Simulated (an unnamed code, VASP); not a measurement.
# Cross-check of Cd (hcp) between VASP and the unnamed code, part 2 of 2

One calculation is typed for both programs; each brings its own data sets. How far apart do they land? The cell is taken from a series of runs on this material, whose earlier steps may have relaxed, scaled, displaced or heated it; both programs get it as it stands.

VASP 6.6.1 and the unnamed code.

So far. Step 2 (unnamed code: single point, r2SCANh with an exact-exchange …): The run ends at a pressure of -0.09 GPa.

## 3. VASP: single point, r2SCANh with an exact-exchange share of 0.1

Level of this step: r2SCANh; plane waves and PAW (Cd) (VASP).

The same cell, functional, mesh and smearing now go to VASP, with its own data sets.

Lines of VASP's logs that name or quote its potential files are left out.

The run reads the wave functions of an earlier VASP run, which isn't shown here.

INCAR

```
SYSTEM = Cd
PREC = Accurate
ENCUT = 400
EDIFF = 1E-06
NELM = 100
ISMEAR = -1
SIGMA = 0.05
LREAL = .FALSE.
ALGO = Normal
LHFCALC = .TRUE.
AEXX = 0.1
METAGGA = R2SCAN
LASPH = .TRUE.
NBANDS = 18
PRECFOCK = Fast
LORBIT = 11
LWAVE = .FALSE.
LCHARG = .FALSE.
KPAR = 16
ISIF = 2
```

POSCAR

```
Cd
1.0
    2.9614495262      0.0000000000      0.0000000000
   -1.4807247631      2.5646905217      0.0000000000
    0.0000000000      0.0000000000      5.7973184260
Cd
2
Direct
    0.3333333333      0.6666666667      0.2500000000
    0.6666666667      0.3333333333      0.7500000000
```

KPOINTS

```
Automatic mesh
0
Gamma
9 9 4
0 0 0
```

The projector-augmented-wave data sets are Cd (PBE family, release 64).

Started as:

```bash
mpirun -np 16 vasp_std
```

Numbers of over 12 decimals in the logs are rounded to 6 here.

The log of the run:

```text
[banner, memory and clock lines left out]
running   16 mpi-ranks, on    1 nodes
 distrk:  each k-point on    1 cores,   16 groups
 distr:  one band on    1 cores,    1 groups

 POSCAR found type information on POSCAR Cd
 POSCAR found :  1 types and       2 ions
|                                                                             |
|           W    W    AA    RRRRR   N    N  II  N    N   GGGG   !!!           |
|           W    W   A  A   R    R  NN   N  II  NN   N  G    G  !!!           |
|           W    W  A    A  R    R  N N  N  II  N N  N  G       !!!           |
|           W WW W  AAAAAA  RRRRR   N  N N  II  N  N N  G  GGG   !            |
|           WW  WW  A    A  R   R   N   NN  II  N   NN  G    G                |
|           W    W  A    A  R    R  N    N  II  N    N   GGGG   !!!           |
|                                                                             |
|     For optimal performance we recommend to set                             |
|       NCORE = 2 up to number-of-cores-per-socket                            |
|     NCORE specifies how many cores store one orbital (NPAR=cpu/NCORE).      |
|     This setting can greatly improve the performance of VASP for DFT.       |
|     The default, NCORE=1 might be grossly inefficient on modern             |
|     multi-core architectures or massively parallel machines. Do your        |
|     Unfortunately you need to use the default for GW and RPA                |
|     calculations (for HF NCORE is supported but not extensively tested      |
|     yet).                                                                   |
|                                                                             |

|                                                                             |
|               ----> ADVICE to this user running VASP <----                  |
|                                                                             |
|     You enforced a specific xc type in the INCAR file but a different       |
|     [... a line on the potential file left out ...]
|     I HOPE YOU KNOW WHAT YOU ARE DOING!                                     |
|                                                                             |

 LDA part: xc-table for (None), standard interpolation
 found WAVECAR, reading the header
 POSCAR, INCAR and KPOINTS ok, starting setup
 FFT: planning ... GRIDC
 FFT: planning ... GRID_SOFT
 FFT: planning ... GRID
 reading WAVECAR
 the WAVECAR file was read successfully
 initial charge from wavefunction
 entering main loop
       N       E                     dE             d eps       ncg     rms          rms(c)
DAV:   1    -0.365209367083E+02   -0.36521E+02   -0.41918E-01  1402   0.611E+00    0.182E+00
DAV:   2    -0.365123914164E+02    0.85453E-02   -0.43813E-02  1374   0.249E+00    0.834E-01
DAV:   3    -0.365127090945E+02   -0.31768E-03   -0.43376E-03  1398   0.701E-01    0.515E-01
DAV:   4    -0.365129245942E+02   -0.21550E-03   -0.23569E-04  1366   0.129E-01    0.316E-01
DAV:   5    -0.365129778168E+02   -0.53223E-04   -0.35117E-05  1378   0.405E-02    0.191E-01
DAV:   6    -0.365129958710E+02   -0.18054E-04   -0.14387E-05  1370   0.265E-02    0.116E-01
DAV:   7    -0.365130020937E+02   -0.62226E-05   -0.63335E-06  1360   0.176E-02    0.706E-02
DAV:   8    -0.365130037524E+02   -0.16587E-05   -0.27740E-06  1138   0.116E-02    0.429E-02
DAV:   9    -0.365130037699E+02   -0.17529E-07   -0.12642E-06  1032   0.812E-03
   1 F= -.36513004E+02 E0= -.36510695E+02  d E =-.461675E-02
```

OUTCAR, selected parts (step 3):

```text
ion  position               nearest neighbor table
   1  0.333  0.667  0.250-   2 3.37   2 3.37   2 3.37   2 3.37   2 3.37   2 3.37
   2  0.667  0.333  0.750-   1 3.37   1 3.37   1 3.37   1 3.37   1 3.37   1 3.37

  LATTYP: Found a hexagonal cell.
 ALAT       =     2.9614495262
 C/A-ratio  =     1.9575948787

 Subroutine GETGRP returns: Found 24 space group operations
 (whereof 12 operations were pure point group operations)

The static configuration has the point symmetry D_3d.
 The point group associated with its full space group is D_6h.

 Found     36 irreducible k-points:

   k-points           NKPTS =     36   k-points in BZ     NKDIM =    324   number of bands    NBANDS=     18

   dimension x,y,z NGX =    20 NGY =   20 NGZ =   40
   dimension x,y,z NGXF=    40 NGYF=   40 NGZF=   80

   ENCUT  =  400.0 eV  29.40 Ry    5.42 a.u.   4.83  4.83  9.45*2*pi/ulx,y,z

   NELECT =      24.0000    total number of electrons

 k-points in reciprocal lattice and weights: Automatic mesh
   0.00000000  0.00000000  0.00000000       0.003
   0.11111111  0.00000000  0.00000000       0.019
   0.22222222 -0.00000000  0.00000000       0.019
   0.33333333  0.00000000  0.00000000       0.019
   0.44444444 -0.00000000  0.00000000       0.019
   0.11111111  0.11111111  0.00000000       0.019
   0.22222222  0.11111111  0.00000000       0.037
   0.33333333  0.11111111  0.00000000       0.037
   0.44444444  0.11111111  0.00000000       0.019
[...]
0.33333333  0.22222222  0.50000000       0.037
   0.33333333  0.33333333  0.50000000       0.006

  exchange ACFDT corr.  =         0.00000000  see jH, gK, PRB 81, 115126

 average (electrostatic) potential at core
       1 -41.6662       2 -41.6662

 E-fermi :   3.0477

 k-point     1 :       0.0000    0.0000    0.0000
  band No.  band energies     occupation
    ...
      9      -6.9096      2.00000
     10      -6.9096      2.00000
     11      -6.8756      2.00000
     12      -1.1949      2.00000
     13      -0.6339      2.00000
     14      13.0922      0.00000
     15      17.6256      0.00000
     16      18.5257      0.00000
     17      19.4023      0.00000
     18      19.4023      0.00000

 k-point     2 :       0.1111    0.0000    0.0000
  band No.  band energies     occupation
    ...
      9      -7.0609      2.00000
     10      -6.9120      2.00000
     11      -6.5686      2.00000
     12      -0.9726      2.00000
     13      -0.1154      2.00000
     14      13.5255      0.00000
     15      15.3069      0.00000
     16      17.3906      0.00000
     17      17.6385      0.00000
     18      18.0470      0.00000

 k-point     3 :       0.2222   -0.0000    0.0000
  band No.  band energies     occupation
    ...
      9      -7.2210      2.00000
     10      -6.9262      2.00000
     11      -5.5093      2.00000
     12      -0.2298      2.00000
     13       1.2756      2.00000
     14      10.8077      0.00000
     15      14.5293      0.00000
     16      15.1586      0.00000
     17      15.2741      0.00000
     18      16.2636      0.00000

  Total       -0.6337769     -0.6337769      0.6716544      0.0000000      0.0000000      0.0000000
  in kB      -23.0611265    -23.0611265     24.4393683      0.0000000      0.0000000      0.0000000
  external PRESSURE =      -7.2276282 kB  Pullay stress =       0.0000000 kB

  energy-cutoff  :      400.00
  volume of cell :       44.03
      direct lattice vectors                 reciprocal lattice vectors
     2.961449526  0.000000000  0.000000000     0.337672478  0.194955296  0.000000000
    -1.480724763  2.564690522  0.000000000     0.000000000  0.389910592  0.000000000
     0.000000000  0.000000000  5.797318426     0.000000000  0.000000000  0.172493544

 POSITION                                       TOTAL-FORCE (eV/Angst)
 -----------------------------------------------------------------------------------
     -0.00000      1.70979      1.44933         0.000000      0.000000      0.000000
      1.48072      0.85490      4.34799        -0.000000     -0.000000     -0.000000
 -----------------------------------------------------------------------------------
    total drift:                                0.000000      0.000000     -0.000000

  FREE ENERGIE OF THE ION-ELECTRON SYSTEM (eV)
  ---------------------------------------------------
  free  energy   TOTEN  =       -36.5130037699 eV

  energy  without entropy=      -36.5083870215  energy(sigma->0) =      -36.51069540

 total charge
# of ion       s       p       d       tot
------------------------------------------
    1        0.517   0.320   9.499  10.336
    2        0.517   0.320   9.499  10.336
--------------------------------------------------
tot          1.034   0.640  18.998  20.673

[... 3 further parts left out ...]
```

The k-mesh is coarse for a metal.

The run ends at a pressure of -0.72 GPa.

## 4. Comparison

Known differences besides the potentials themselves: exact exchange at q = 0 is treated differently, which shows on coarse meshes; VASP keeps PBE cores, the unnamed code makes them for the functional; the data sets hold 40 valence electrons in the unnamed code (on its default PAW (the set named soft_2) files) and 24 in VASP; the cutoff is 500 eV in the unnamed code and 400 eV in VASP; VASP takes a coarser grid for exact exchange (PRECFOCK = Fast). Total energies have different zeros and are not compared.

The two programs side by side:

```tsv
quantity	unnamed code	VASP	difference
pressure (GPa)	-0.09	-0.72	+0.63
```

## 5. Outcome

| Item | Value |
| --- | --- |
| difference in pressure (single point, r2SCANh with an exact-exchange share of 0.1) | 0.63 GPa |

**Reading.** The difference in pressure is 0.63 GPa (single point, r2SCANh with an exact-exchange share of 0.1), within the 1 GPa picked in this series as the mark of a large difference. The data sets hold unlike numbers of valence electrons (40 in the unnamed code and 24 in VASP), so part of the differences may come from the potentials. How closely two codes agree says nothing of how well the functional describes the real material.

[Lines on the potential files, build, host, timing and source positions are cut from VASP's logs without a mark.]

[Logs are printed without paths, hosts, clocks, repeated set-up lines and the standing remarks that a program may print on its own settings, such as how far it seeks lower states.]

[Hosts, paths, dates, database ids (printed as entryN), source tags and the programs' standing remarks are cut or masked in the printed files.]

[VASP runs that did not converge can be left out without a line of their own.]
